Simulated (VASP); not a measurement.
# Na2BrCl (R-3m) in VASP: single point with PBEsol

Aim: the single point of Na2BrCl with PBEsol.

Everything below comes from runs of VASP 6.6.1. Logs are shortened: lines on timing, memory, paths and dates and some standing lists are left out, and cuts for length are marked.

## Step 1: The cell of the first run

The structure is trigonal, space group R-3m (No. 166). The conventional cell has a = 4.072 Å, b = 4.072 Å, c = 19.974 Å, α = 90.00°, β = 90.00°, γ = 120.00°. Within 3.7 Å of Na (site symmetry 3m) lie 3 Cl at 2.83 Å and 3 Br at 2.93 Å. Br (site symmetry -3m) has 6 Na at 2.93 Å within 3.9 Å. Within 3.7 Å of Cl (site symmetry -3m) lie 6 Na at 2.83 Å.

## Step 2: Single point, PBEsol

The input, INCAR:

```
ALGO = Normal
EDIFF = 1E-7
ENCUT = 520
GGA = PS
ISIF = 2
ISMEAR = 0
LASPH = True
LCHARG = True
LELF = True
LREAL = False
LVHAR = True
LWAVE = False
NBANDS = 22
NELM = 60
PREC = Accurate
SIGMA = 0.1
```

The input, KPOINTS:

```
k-points
0
Gamma
  6 6 6
```

The input, POSCAR:

```
Na2BrCl
1.0
    2.0360244553      1.1754992673      6.6581171636
   -2.0360244553      1.1754992673      6.6581171636
    0.0000000000     -2.3509985347      6.6581171636
Na Br Cl
2 1 1
Direct
    0.2541929500      0.2541929500      0.2541929500
    0.7458070500      0.7458070500      0.7458070500
    0.5000000000      0.5000000000      0.5000000000
    0.0000000000      0.0000000000      0.0000000000
```

Potentials or basis: VASP PAW PBE potentials, release 64 (Na_pv, Br, Cl).

The run is started by

```
cat potpaw_PBE.64/Na_pv/POTCAR potpaw_PBE.64/Br/POTCAR potpaw_PBE.64/Cl/POTCAR > POTCAR
mpirun -np 1 vasp_std > vasp.out
```

OUTCAR:

```text
EDIFF = 1E-7
   ENCUT = 520
   GGA = PS
   ISIF = 2
   ISMEAR = 0
   LASPH = True
   LREAL = False
   NELM = 60
   PREC = Accurate

 ion  position               nearest neighbor table
   1  0.254  0.254  0.254-
   2  0.746  0.746  0.746-
   3  0.500  0.500  0.500-
   4  0.000  0.000  0.000-

  LATTYP: Found a trigonal (rhomboedric) cell.
 ALAT       =     7.0609998070
 COS(alpha) =     0.8337109789

  Lattice vectors:

 A1 = (   2.0360244553,   1.1754992673,   6.6581171636)
 A2 = (  -2.0360244553,   1.1754992673,   6.6581171636)
 A3 = (   0.0000000000,  -2.3509985347,   6.6581171636)

Analysis of symmetry for initial positions (statically):
=====================================================================
 Subroutine PRICEL returns:
 Original cell was already a primitive cell.

 Routine SETGRP: Setting up the symmetry group for a
 trigonal (rhombohedral) supercell.

 Subroutine GETGRP returns: Found 12 space group operations
 (whereof 12 operations were pure point group operations)
 out of a pool of 12 trial point group operations.

The static configuration has the point symmetry D_3d.

Analysis of symmetry for dynamics (positions and initial velocities):
=====================================================================
 Subroutine PRICEL returns:
 Original cell was already a primitive cell.

 Routine SETGRP: Setting up the symmetry group for a
 trigonal (rhombohedral) supercell.

 Subroutine GETGRP returns: Found 12 space group operations
 (whereof 12 operations were pure point group operations)
 out of a pool of 12 trial point group operations.

The dynamic configuration has the point symmetry D_3d.

 Subroutine INISYM returns: Found 12 space group operations
 (whereof 12 operations are pure point group operations),
 and found     1 'primitive' translations

----------------------------------------------------------------------------------------

                                     Primitive cell

  volume of cell :      95.6110

  direct lattice vectors                    reciprocal lattice vectors
     2.036024455  1.175499267  6.658117164     0.245576618  0.141783727  0.050064204
    -2.036024455  1.175499267  6.658117164    -0.245576618  0.141783727  0.050064204
     0.000000000 -2.350998535  6.658117164     0.000000000 -0.283567453  0.050064204

  length of vectors
     7.060999807  7.060999807  7.060999807     0.287952991  0.287952991  0.287952991

  position of ions in fractional coordinates (direct lattice)
     0.254192950  0.254192950  0.254192950
     0.745807050  0.745807050  0.745807050
     0.500000000  0.500000000  0.500000000
     0.000000000  0.000000000  0.000000000

  ion indices of the primitive-cell ions
   primitive index   ion index
                 1           1
                 2           2
                 3           3
                 4           4

----------------------------------------------------------------------------------------

 KPOINTS: k-points

Automatic generation of k-mesh.
 Grid dimensions read from file:
 generate k-points for:    6    6    6

 Generating k-lattice:

  Cartesian coordinates                     Fractional coordinates (reciprocal lattice)
     0.040929436  0.023630621  0.008344034     0.166666667 -0.000000000  0.000000000
    -0.040929436  0.023630621  0.008344034    -0.000000000  0.166666667  0.000000000
     0.000000000 -0.047261242  0.008344034     0.000000000  0.000000000  0.166666667

  Length of vectors
     0.047992165  0.047992165  0.047992165

  Shift w.r.t. Gamma in fractional coordinates (k-lattice)
     0.000000000  0.000000000  0.000000000

 Subroutine IBZKPT returns following result:
 ===========================================

 Found     32 irreducible k-points:

 Following reciprocal coordinates:
            Coordinates               Weight
  0.000000  0.000000  0.000000      1.000000
  0.166667 -0.000000  0.000000      6.000000
  0.333333 -0.000000  0.000000      6.000000
  0.500000 -0.000000 -0.000000      3.000000
  0.166667  0.166667  0.000000      6.000000
  0.333333  0.166667  0.000000     12.000000
[... 16 lines left out ...]
  0.500000  0.500000  0.166667      6.000000
 -0.333333  0.500000  0.166667     12.000000
 [... further k-points ...]
   k-points           NKPTS =     32   k-points in BZ     NKDIM =     32   number of bands    NBANDS=     22
   number of dos      NEDOS =    301   number of ions     NIONS =      4
   total plane-waves  NPLWV = 157464
   dimension x,y,z NGX =    54 NGY =   54 NGZ =   54
   dimension x,y,z NGXF=   108 NGYF=  108 NGZF=  108
   ions per type =               2   1   1
   NGX,Y,Z   is equivalent  to a cutoff of  12.71, 12.71, 12.71 a.u.
   NGXF,Y,Z  is equivalent  to a cutoff of  25.43, 25.43, 25.43 a.u.
 SYSTEM =  unknown system
   PREC   = accura    normal or accurate (medium, high low for compatibility)
   ISTART =      0    job   : 0-new  1-cont  2-samecut
   ICHARG =      2    charge: 1-file 2-atom 10-const
   ISPIN  =      1    spin polarized calculation?
   LNONCOLLINEAR =      F non collinear calculations
   LSORBIT =      F    spin-orbit coupling
   LASPH  =      T    aspherical Exc in radial PAW
   ENCUT  =  520.0 eV  38.22 Ry    6.18 a.u.  13.13 13.13 13.13*2*pi/ulx,y,z
   NELM   =     60;   NELMIN=  2; NELMDL= -5     # of ELM steps
   EDIFF  = 0.1E-06   stopping-criterion for ELM
   LREAL  =      F    real-space projection
   EDIFFG = 0.1E-05   stopping-criterion for IOM
   NSW    =      0    number of steps for IOM
   IBRION =     -1    ionic relax: 0-MD 1-quasi-New 2-CG
   NFREE  =      0    steps in history (QN), initial steepest desc. (CG)
   ISIF   =      2    stress and relaxation
   ISYM   =      2    0-nonsym 1-usesym 2-fastsym
   POTIM  = 0.5000    time-step for ionic-motion
   TEBEG  =    0.0;   TEEND  =   0.0 temperature during run
   PSTRESS=    0.0 pullay stress
   NELECT =      28.0000    total number of electrons
   NUPDOWN=      -1.0000    fix difference up-down
   EMIN   =  10.00;   EMAX   =-10.00  energy-range for DOS
   EFERMI =   0.00;   METHOD = LEGACY
   ISMEAR =     0;   SIGMA  =   0.10  broadening in eV -4-tet -1-fermi 0-gaus
   EFERMI_NEDOS =   21; number of points for ismear=-14 and -15
   IALGO  =     38    algorithm
   IMIX   =      4    mixing-type and parameters
     AMIX     =   0.40;   BMIX     =  1.00
     AMIX_MAG =   1.60;   BMIX_MAG =  1.00
  volume/ion in A,a.u.               =      23.90       161.30
  Fermi-wavevector in a.u.,A,eV,Ry     =   1.087155  2.054425 16.080809  1.181906
  Thomas-Fermi vector in A             =   2.223308
   LORBIT       =      0    0 simple, 1 ext, 2 COOP (PROOUT), +10 PAW based schemes
   GGA     = PS    functional components
   LHFCALC =     F    Hartree Fock is set to
   AEXX    =    0.0000 exact exchange contribution
   IVDW    =     0    specifies the selected vdW correction
   LEPSILON=     F    determine dielectric tensor
   LRPA    =     F    only Hartree local field effects (RPA)
 non-spin polarized calculation
 Gauss-broadening in eV      SIGMA  =   0.10
  energy-cutoff  :      520.00
  volume of cell :       95.61
 maximum number of plane-waves:      2598
 NGX is ok and might be reduce to    54
   NGX = 27   NGY = 27   NGZ = 27

 number of electron      28.0000000 magnetization

 Free energy of the ion-electron system (eV)
  ---------------------------------------------------
  ext. energy  EPLUGINS =         0.00000000
  ---------------------------------------------------
  free energy    TOTEN  =       -13.35182786 eV

  energy without entropy =      -13.35182786  energy(sigma->0) =      -13.35182786

 E-fermi :   0.1060     XC(G=0):  -8.3210

 val. band max:       -0.3359292283   @ k =   0.0000   0.0000   0.0000
 cond. band min:       3.8336672936   @ k =   0.0000   0.0000   0.0000
 fundamental gap:      4.1695965219
 Fermi energy:         0.1060247062

 k-point     1 :       0.0000    0.0000    0.0000
  band No.  band energies     occupation
      1     -21.6957      2.00000
      2     -21.6719      2.00000
      3     -21.6719      2.00000
      4     -21.6704      2.00000
      5     -21.6699      2.00000
      6     -21.6699      2.00000
[... 14 lines left out ...]
     21       9.7049      0.00000
     22       9.7049      0.00000

 k-point     2 :       0.1667   -0.0000    0.0000
  band No.  band energies     occupation
      1     -21.6926      2.00000
      2     -21.6757      2.00000
      3     -21.6747      2.00000
      4     -21.6727      2.00000
      5     -21.6709      2.00000
      6     -21.6708      2.00000
[... 14 lines left out ...]
     21      10.0409      0.00000
     22      10.1134      0.00000

 k-point     3 :       0.3333   -0.0000    0.0000
  band No.  band energies     occupation
      1     -21.6873      2.00000
      2     -21.6829      2.00000
      3     -21.6827      2.00000
      4     -21.6744      2.00000
      5     -21.6731      2.00000
      6     -21.6725      2.00000
[... 14 lines left out ...]
     21      10.4813      0.00000
     22      10.9489      0.00000

 k-point     4 :       0.5000   -0.0000   -0.0000
  band No.  band energies     occupation
      1     -21.6898      2.00000
      2     -21.6869      2.00000
      3     -21.6788      2.00000
      4     -21.6764      2.00000
      5     -21.6753      2.00000
      6     -21.6734      2.00000
[... 14 lines left out ...]
     21      10.6388      0.00000
     22      10.9717      0.00000

 k-point     5 :       0.1667    0.1667    0.0000
  band No.  band energies     occupation
      1     -21.6923      2.00000
      2     -21.6766      2.00000
      3     -21.6744      2.00000
      4     -21.6732      2.00000
      5     -21.6707      2.00000
      6     -21.6703      2.00000
[... 417 lines left out ...]
 k-point    22 :      -0.1667    0.3333    0.1667
  band No.  band energies     occupation
      1     -21.6901      2.00000
      2     -21.6850      2.00000
      3     -21.6797      2.00000
      4     -21.6783      2.00000
      5     -21.6754      2.00000
      6     -21.6720      2.00000
[... 14 lines left out ...]
     21      10.0529      0.00000
     22      10.6272      0.00000

 k-point    23 :       0.5000    0.5000    0.1667
  band No.  band energies     occupation
      1     -21.6904      2.00000
      2     -21.6862      2.00000
      3     -21.6764      2.00000
      4     -21.6758      2.00000
      5     -21.6729      2.00000
      6     -21.6711      2.00000
[... 14 lines left out ...]
     21       9.7679      0.00000
     22      11.9913      0.00000

 k-point    24 :      -0.3333    0.5000    0.1667
  band No.  band energies     occupation
      1     -21.6916      2.00000
      2     -21.6866      2.00000
      3     -21.6788      2.00000
      4     -21.6760      2.00000
      5     -21.6743      2.00000
      6     -21.6732      2.00000
[... 14 lines left out ...]
     21      10.1353      0.00000
     22      11.6916      0.00000

 [... further k-points ...]

------------------------ aborting loop because EDIFF is reached ----------------------------------------

  FORCE on cell =-STRESS in cart. coord.  units (eV):
  Direction    XX          YY          ZZ          XY          YZ          ZX
  --------------------------------------------------------------------------------------
  -------------------------------------------------------------------------------------
  Total        0.0616664      0.0616664      0.0603157      0.0000000     -0.0000000     -0.0000000
  in kB        1.0333592      1.0333592      1.0107242      0.0000000     -0.0000000     -0.0000000
  external PRESSURE =       1.0258142 kB  Pullay stress =       0.0000000 kB

 VOLUME and BASIS-vectors are now :
 -----------------------------------------------------------------------------
  energy-cutoff  :      520.00
  volume of cell :       95.61
      direct lattice vectors                 reciprocal lattice vectors
     2.036024455  1.175499267  6.658117164     0.245576618  0.141783727  0.050064204
    -2.036024455  1.175499267  6.658117164    -0.245576618  0.141783727  0.050064204
     0.000000000 -2.350998535  6.658117164     0.000000000 -0.283567453  0.050064204

 POSITION                                       TOTAL-FORCE (eV/Angst)
 -----------------------------------------------------------------------------------
      0.00000     -0.00000      5.07734         0.000000     -0.000000      0.008361
      0.00000     -0.00000     14.89701         0.000000      0.000000     -0.008361
      0.00000     -0.00000      9.98718         0.000000     -0.000000      0.000000
      0.00000      0.00000      0.00000         0.000000      0.000000     -0.000000
 -----------------------------------------------------------------------------------
    total drift:                               -0.000000     -0.000000      0.000000

  FREE ENERGIE OF THE ION-ELECTRON SYSTEM (eV)
  ---------------------------------------------------
  free  energy   TOTEN  =       -13.3518278591 eV

  energy  without entropy=      -13.3518278591  energy(sigma->0) =      -13.35182786
```

Wall time 2.8 min (1 thread of Intel Xeon Platinum 8259CL at 2.50GHz (Skylake/Cascade Lake), shared host); peak memory 0.42 GiB.

Results:

```
Free energy            : -13.3518 eV
Pressure               : 0.1 GPa
Largest force          : 0.008 eV/Å
Band gap on the k mesh : 4.17 eV
```

Forces on the atoms (eV/Å):
```
Na   0.000  0.000  0.008
Na   0.000  0.000 -0.008
Br   0.000  0.000  0.000
Cl   0.000  0.000  0.000
```

Caveat: the PAW data sets were made with another functional, which shifts forces and pressure a little.
